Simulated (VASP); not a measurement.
# Re2C (P6_3/mmc) in VASP: further runs

Runs on Re2C. Level: PBEsol+D3(BJ). Tasks: single point, relaxation of cell and atoms.

Program: VASP 6.6.1. These are calculated values, not measurements. Logs are shortened: lines on timing, memory, paths and dates and some standing lists are left out, and cuts for length are marked.

## (1) The cell of the first run

Symmetry: P6_3/mmc, No. 194, hexagonal system. Conventional cell: a = 2.817 Å, b = 2.817 Å, c = 9.776 Å, α = 90.00°, β = 90.00°, γ = 120.00°. Re (site symmetry 3m) has 3 C at 2.14 Å and 4 Re at 2.67 to 2.77 Å within 2.8 Å. C (site symmetry -6m2) has 6 Re at 2.14 Å within 2.8 Å.

## (2) Single point, PBEsol+D3(BJ)

The input, INCAR:

```
SYSTEM = Re2C
PREC = Accurate ; ENCUT = 520
EDIFF = 1E-7 ; ISMEAR = 0
SIGMA = 0.1 ; LREAL = .FALSE.
LASPH = .TRUE. ; NELM = 80
ALGO = Normal ; ISIF = 2
LWAVE = .FALSE. ; LCHARG = .FALSE.
GGA = PS ; IVDW = 12
NBANDS = 27
```

The input, KPOINTS:

```
Automatic mesh
0
G
  12 12 4
  0 0 0
```

The input, POSCAR:

```
Re2C
1.0
    2.8173464375      0.0000000000      0.0000000000
   -1.4086732187      2.4398935862      0.0000000000
    0.0000000000      0.0000000000      9.7758271244
Re C
4 2
Direct
    0.3333333333      0.6666666667      0.6082823240
    0.6666666667      0.3333333333      0.1082823240
    0.6666666667      0.3333333333      0.3917176760
    0.3333333333      0.6666666667      0.8917176760
    0.3333333333      0.6666666667      0.2500000000
    0.6666666667      0.3333333333      0.7500000000
```

Potentials or basis: VASP PAW PBE potentials, release 64 (Re, C).

Command:

```sh
$ cat potpaw_PBE.64/Re/POTCAR potpaw_PBE.64/C/POTCAR > POTCAR
$ mpirun -np 1 vasp_std > vasp.out
```

OUTCAR:

```text
SYSTEM = Re2C
   PREC = Accurate
   ENCUT = 520
   EDIFF = 1E-7
   ISMEAR = 0
   LREAL = .FALSE.
   LASPH = .TRUE.
   NELM = 80
   ISIF = 2
   GGA = PS
   IVDW = 12
 IVDW          = 12

 ion  position               nearest neighbor table
   1  0.333  0.667  0.608-   6 2.14   6 2.14   6 2.14   3 2.67   3 2.67   3 2.67   4 2.77
   2  0.667  0.333  0.108-   5 2.14   5 2.14   5 2.14   4 2.67   4 2.67   4 2.67   3 2.77
   3  0.667  0.333  0.392-   5 2.14   5 2.14   5 2.14   1 2.67   1 2.67   1 2.67   2 2.77
   4  0.333  0.667  0.892-   6 2.14   6 2.14   6 2.14   2 2.67   2 2.67   2 2.67   1 2.77
   5  0.333  0.667  0.250-   2 2.14   3 2.14   2 2.14   3 2.14   2 2.14   3 2.14
   6  0.667  0.333  0.750-   1 2.14   4 2.14   1 2.14   4 2.14   1 2.14   4 2.14

  LATTYP: Found a hexagonal cell.
 ALAT       =     2.8173464375
 C/A-ratio  =     3.4698704406

  Lattice vectors:

 A1 = (   2.8173464375,   0.0000000000,   0.0000000000)
 A2 = (  -1.4086732187,   2.4398935862,   0.0000000000)
 A3 = (   0.0000000000,   0.0000000000,   9.7758271244)

Analysis of symmetry for initial positions (statically):
=====================================================================
 Subroutine PRICEL returns:
 Original cell was already a primitive cell.

 Routine SETGRP: Setting up the symmetry group for a
 hexagonal supercell.

 Subroutine GETGRP returns: Found 24 space group operations
 (whereof 12 operations were pure point group operations)
 out of a pool of 24 trial point group operations.

The static configuration has the point symmetry D_3d.
 The point group associated with its full space group is D_6h.

Analysis of symmetry for dynamics (positions and initial velocities):
=====================================================================
 Subroutine PRICEL returns:
 Original cell was already a primitive cell.

 Routine SETGRP: Setting up the symmetry group for a
 hexagonal supercell.

 Subroutine GETGRP returns: Found 24 space group operations
 (whereof 12 operations were pure point group operations)
 out of a pool of 24 trial point group operations.

The dynamic configuration has the point symmetry D_3d.
 The point group associated with its full space group is D_6h.

 Subroutine INISYM returns: Found 24 space group operations
 (whereof 12 operations are pure point group operations),
 and found     1 'primitive' translations

----------------------------------------------------------------------------------------

                                     Primitive cell

  volume of cell :      67.1993

  direct lattice vectors                    reciprocal lattice vectors
[... 102 lines left out ...]
   ISYM   =      2    0-nonsym 1-usesym 2-fastsym
   POTIM  = 0.5000    time-step for ionic-motion
   TEBEG  =    0.0;   TEEND  =   0.0 temperature during run
   PSTRESS=    0.0 pullay stress
   NELECT =      36.0000    total number of electrons
   NUPDOWN=      -1.0000    fix difference up-down
   EMIN   =  10.00;   EMAX   =-10.00  energy-range for DOS
   EFERMI =   0.00;   METHOD = LEGACY
   ISMEAR =     0;   SIGMA  =   0.10  broadening in eV -4-tet -1-fermi 0-gaus
   EFERMI_NEDOS =   21; number of points for ismear=-14 and -15
   IALGO  =     38    algorithm
   IMIX   =      4    mixing-type and parameters
     AMIX     =   0.40;   BMIX     =  1.00
     AMIX_MAG =   1.60;   BMIX_MAG =  1.00
  volume/ion in A,a.u.               =      11.20        75.58
  Fermi-wavevector in a.u.,A,eV,Ry     =   1.329599  2.512578 24.052846  1.767834
  Thomas-Fermi vector in A             =   2.458750
   LORBIT       =      0    0 simple, 1 ext, 2 COOP (PROOUT), +10 PAW based schemes
   GGA     = PS    functional components
   LHFCALC =     F    Hartree Fock is set to
   AEXX    =    0.0000 exact exchange contribution
   IVDW    =    12    specifies the selected vdW correction
   LEPSILON=     F    determine dielectric tensor
   LRPA    =     F    only Hartree local field effects (RPA)
 non-spin polarized calculation
 Gauss-broadening in eV      SIGMA  =   0.10
  energy-cutoff  :      520.00
  volume of cell :       67.20
 maximum number of plane-waves:      1827
 NGX is ok and might be reduce to    24
   NGX = 11   NGY = 11   NGZ = 37

 number of electron      36.0000000 magnetization

 Free energy of the ion-electron system (eV)
  ---------------------------------------------------
  ext. energy  EPLUGINS =         0.00000000
  ---------------------------------------------------
  free energy    TOTEN  =       -73.27563533 eV

  energy without entropy =      -73.27122277  energy(sigma->0) =      -73.27342905

 E-fermi :   9.0781     XC(G=0): -14.0257

 val. band max:        9.0641956257   @ k =   0.2500   0.2500   0.2500
 cond. band min:       9.1519100671   @ k =   0.2500   0.0000   0.5000
 fundamental gap:      0.0877144413
 Fermi energy:         9.0781301329

 k-point     1 :       0.0000    0.0000    0.0000
  band No.  band energies     occupation
      1      -5.7107      2.00000
      2      -5.0036      2.00000
      3      -0.8471      2.00000
      4       0.4169      2.00000
      5       2.8265      2.00000
      6       3.4953      2.00000
[... 709 lines left out ...]
     26      13.8613      0.00000
     27      14.6759      0.00000

 [... further k-points ...]

------------------------ aborting loop because EDIFF is reached ----------------------------------------

 Edisp (eV)   -3.12810

 E8    (eV) :    -2.1874

  FORCE on cell =-STRESS in cart. coord.  units (eV):
  Direction    XX          YY          ZZ          XY          YZ          ZX
  --------------------------------------------------------------------------------------
  -------------------------------------------------------------------------------------
  Total       0.87806     0.87806     1.02176     0.00000    -0.00000     0.00000
  in kB      20.93496    20.93496    24.36109     0.00000    -0.00000     0.00000
  external pressure =       22.08 kB  Pullay stress =        0.00 kB

 VOLUME and BASIS-vectors are now :
 -----------------------------------------------------------------------------
  energy-cutoff  :      520.00
  volume of cell :       67.20
      direct lattice vectors                 reciprocal lattice vectors
     2.817346437  0.000000000  0.000000000     0.354943924  0.204926970  0.000000000
    -1.408673219  2.439893586  0.000000000     0.000000000  0.409853940  0.000000000
     0.000000000  0.000000000  9.775827124     0.000000000  0.000000000  0.102293135

 POSITION                                       TOTAL-FORCE (eV/Angst)
 -----------------------------------------------------------------------------------
     -0.00000      1.62660      5.94646         0.000000      0.000000     -0.184388
      1.40867      0.81330      1.05855        -0.000000     -0.000000     -0.184388
      1.40867      0.81330      3.82936        -0.000000     -0.000000      0.184388
     -0.00000      1.62660      8.71728        -0.000000      0.000000      0.184388
     -0.00000      1.62660      2.44396        -0.000000     -0.000000     -0.000000
      1.40867      0.81330      7.33187         0.000000      0.000000     -0.000000
 -----------------------------------------------------------------------------------
    total drift:                               -0.000000      0.000000     -0.000000

  FREE ENERGIE OF THE ION-ELECTRON SYSTEM (eV)
  ---------------------------------------------------
  free  energy   TOTEN  =       -76.4037333778 eV

  energy  without entropy=      -76.3993208218  energy(sigma->0) =      -76.40152710
```

OSZICAR:

```text
N       E                     dE             d eps       ncg     rms          rms(c)
DAV:   1     0.241100546697E+03    0.24110E+03   -0.16153E+04  5784   0.167E+03
DAV:   2    -0.374881623486E+02   -0.27859E+03   -0.25526E+03  5916   0.665E+02
DAV:   3    -0.763754532956E+02   -0.38887E+02   -0.35405E+02  5943   0.366E+02
DAV:   4    -0.795775654038E+02   -0.32021E+01   -0.30285E+01  5161   0.964E+01
DAV:   5    -0.799404362715E+02   -0.36287E+00   -0.35397E+00  5620   0.183E+01    0.849E+01
DAV:   6    -0.739979849921E+02    0.59425E+01   -0.23776E+01  6140   0.743E+01    0.275E+01
DAV:   7    -0.733886589483E+02    0.60933E+00   -0.53812E+00  5158   0.203E+01    0.123E+01
DAV:   8    -0.732967482632E+02    0.91911E-01   -0.56063E-01  5260   0.129E+01    0.581E-01
DAV:   9    -0.732781270299E+02    0.18621E-01   -0.10242E-01  5601   0.364E+00    0.647E-01
DAV:  10    -0.732759720433E+02    0.21550E-02   -0.14638E-02  5268   0.186E+00    0.551E-01
DAV:  11    -0.732757007964E+02    0.27125E-03   -0.22547E-03  5980   0.574E-01    0.884E-02
DAV:  12    -0.732756493345E+02    0.51462E-04   -0.81324E-04  5268   0.370E-01    0.793E-02
DAV:  13    -0.732756422268E+02    0.71076E-05   -0.39679E-05  5268   0.105E-01    0.522E-02
DAV:  14    -0.732756354024E+02    0.68245E-05   -0.25557E-05  5924   0.463E-02    0.483E-03
DAV:  15    -0.732756354496E+02   -0.47274E-07   -0.25411E-06  5100   0.185E-02    0.944E-03
DAV:  16    -0.732756352836E+02    0.16600E-06   -0.29847E-07  3604   0.125E-02    0.338E-03
DAV:  17    -0.732756353263E+02   -0.42619E-07   -0.39735E-07  3836   0.658E-03
   1 F= -.76403733E+02 E0= -.76401527E+02  d E =-.441256E-02
```

stdout:

```text
POSCAR found type information on POSCAR ReC
 POSCAR found :  2 types and       6 ions
 scaLAPACK will be used
 -----------------------------------------------------------------------------
|                                                                             |
|                                                                             |
|     You enforced a specific xc type in the INCAR file but a different       |
|     I HOPE YOU KNOW WHAT YOU ARE DOING!                                     |
|                                                                             |
 -----------------------------------------------------------------------------

 LDA part: xc-table for (Slater+PW92), standard interpolation
 POSCAR, INCAR and KPOINTS ok, starting setup
 FFT: planning ... GRIDC
 FFT: planning ... GRID_SOFT
 FFT: planning ... GRID
 WAVECAR not read
 entering main loop
```

It took 1.9 min on 1 thread of Intel Xeon 6975P-C (Granite Rapids), shared host; peak memory 0.25 GiB.

What came out:

```yaml
Free_energy: -76.4037 eV
Pressure: 2.2 GPa
Largest_force: 0.184 eV/Å
Band_gap_on_the_k_mesh: zero (band 18 reaches 11.02 eV, above the bottom of band 19 at 7.60 eV)
Dispersion_energy_per_atom: -0.521 eV
```

Forces on the atoms (eV/Å):
```
Re   0.000  0.000 -0.184
Re   0.000  0.000 -0.184
Re   0.000  0.000  0.184
Re   0.000  0.000  0.184
C    0.000  0.000  0.000
C    0.000  0.000  0.000
```

Levels at points of the mesh, in eV from the Fermi level:
```tsv
k point	band 14	band 15	band 16	band 17	band 18	band 19	band 20	band 21	band 22	band 23
(0.00, 0.00, 0.00)	-2.06	-2.06	-1.97	-1.97	-1.90	0.30	0.39	0.39	0.57	0.57
(0.50, 0.00, 0.00)	-1.64	-1.48	-1.01	-0.17	1.94	2.12	2.91	3.20	3.37	3.49
(0.00, 0.00, 0.50)	-2.21	-2.21	-2.21	-1.14	-1.14	-1.14	-1.14	0.96	0.96	1.98
(0.50, 0.00, 0.50)	-2.64	-0.70	-0.70	-0.15	-0.15	2.77	2.77	3.32	3.32	3.87
```

Caveat: the PAW data sets were made with another functional, which shifts forces and pressure a little; spin-orbit coupling is left out, which moves the levels of the heavy elements; pairwise dispersion overbinds metals, which lowers pressure and volume.

## (3) Relaxation of cell and atoms, PBEsol+D3(BJ)

This run uses another cell than the first one, of 11.61 Å³/atom, 1.037 times its volume.

The input, INCAR:

```
  PREC = Accurate
  ENCUT = 600
  EDIFF = 1E-7
  ISMEAR = 0
  SIGMA = 0.1
  LREAL = F
  LASPH = T
  NELM = 80
  ALGO = Normal
  ISIF = 3
  LWAVE = F
  LCHARG = F
  GGA = PS
  IVDW = 12
  IBRION = 2
  NSW = 80
  EDIFFG = -0.005
```

The input, KPOINTS:

```
Automatic mesh
0
Gamma
  12 12 4
```

The input, POSCAR:

```
Re2C
1.0
    2.8557741595      0.0000000000      0.0000000000
   -1.4278870797      2.4731729696      0.0000000000
    0.0000000000      0.0000000000      9.8628597200
Re C
4 2
Direct
    0.3333333300      0.6666666700      0.6083498100
    0.6666666700      0.3333333300      0.1083498100
    0.6666666700      0.3333333300      0.3916501900
    0.3333333300      0.6666666700      0.8916501900
    0.3333333300      0.6666666700      0.2500000000
    0.6666666700      0.3333333300      0.7500000000
```

Potentials or basis: VASP PAW PBE potentials, release 64 (Re, C).

Command:

```sh
$ cat potpaw_PBE.64/Re/POTCAR potpaw_PBE.64/C/POTCAR > POTCAR
$ mpirun -np 1 vasp_std > vasp.out
```

Wall time 8.7 min (1 thread of Intel Xeon 6975P-C (Granite Rapids), shared host); peak memory 0.27 GiB.

The run converged. Its results:

```
Free energy                            : -76.4120 eV
Relaxed volume                         : 11.25 Å³/atom
Relaxed cell                           : a = 2.822 Å, b = 2.822 Å, c = 9.790 Å, α = 90.00°, β = 90.00°, γ = 120.00°
Space group after relaxing (to 0.05 Å) : P6_3/mmc (No. 194)
Energy gained by relaxing              : 15.4 meV/atom
Ionic steps                            : 14
Pressure after relaxing                : 0.0 GPa
Band gap on the k mesh                 : zero (band 18 reaches 10.94 eV, above the bottom of band 19 at 7.54 eV)
Dispersion energy per atom             : -0.519 eV
```

The path:
```
step  energy change (eV)  largest force (eV/Å)  pressure (GPa)  volume (Å³)
   1              0.0000                0.1070          -13.13        69.66
   2              1.1848                0.2700           64.54        60.50
   3             -0.0899                0.1599           -0.56        67.63
   4             -0.0902                0.1617            0.01        67.55
   5             -0.0901                0.1627            0.28        67.51
   6             -0.0878                0.2639            0.15        67.44
   7             -0.0923                0.0150            0.22        67.48
   8             -0.0922                0.0115           -0.55        67.59
   9             -0.0924                0.0073           -0.01        67.51
  10             -0.0924                0.0058           -0.02        67.52
  11             -0.0924                0.0055           -0.04        67.52
  12             -0.0924                0.0060           -0.04        67.52
  13             -0.0924                0.0080            0.02        67.51
  14             -0.0924                0.0005            0.00        67.51
```

Final structure:
```
Re C
1.0
     2.82189    0.00000    0.00000
    -1.41095    2.44383    0.00000
     0.00000    0.00000    9.78970
Re C
4 2
Direct
  0.33333 0.66667 0.60800
  0.66667 0.33333 0.10800
  0.66667 0.33333 0.39200
  0.33333 0.66667 0.89200
  0.33333 0.66667 0.25000
  0.66667 0.33333 0.75000
```

Levels at points of the mesh, in eV from the Fermi level:
| k point | band 15 | band 16 | band 17 | band 18 | band 19 | band 20 | band 21 | band 22 |
| --- | --- | --- | --- | --- | --- | --- | --- | --- |
| (0.00, 0.00, 0.00) | -2.06 | -1.97 | -1.97 | -1.87 | 0.27 | 0.41 | 0.41 | 0.55 |
| (0.50, 0.00, 0.00) | -1.50 | -1.01 | -0.18 | 1.92 | 2.10 | 2.88 | 3.18 | 3.33 |
| (0.00, 0.00, 0.50) | -2.20 | -2.20 | -1.13 | -1.13 | -1.13 | -1.13 | 0.92 | 0.92 |
| (0.50, 0.00, 0.50) | -0.70 | -0.70 | -0.17 | -0.17 | 2.74 | 2.74 | 3.30 | 3.30 |

Caveat: the PAW data sets were made with another functional, which shifts forces and pressure a little; spin-orbit coupling is left out, which moves the levels of the heavy elements; pairwise dispersion overbinds metals, which lowers pressure and volume.
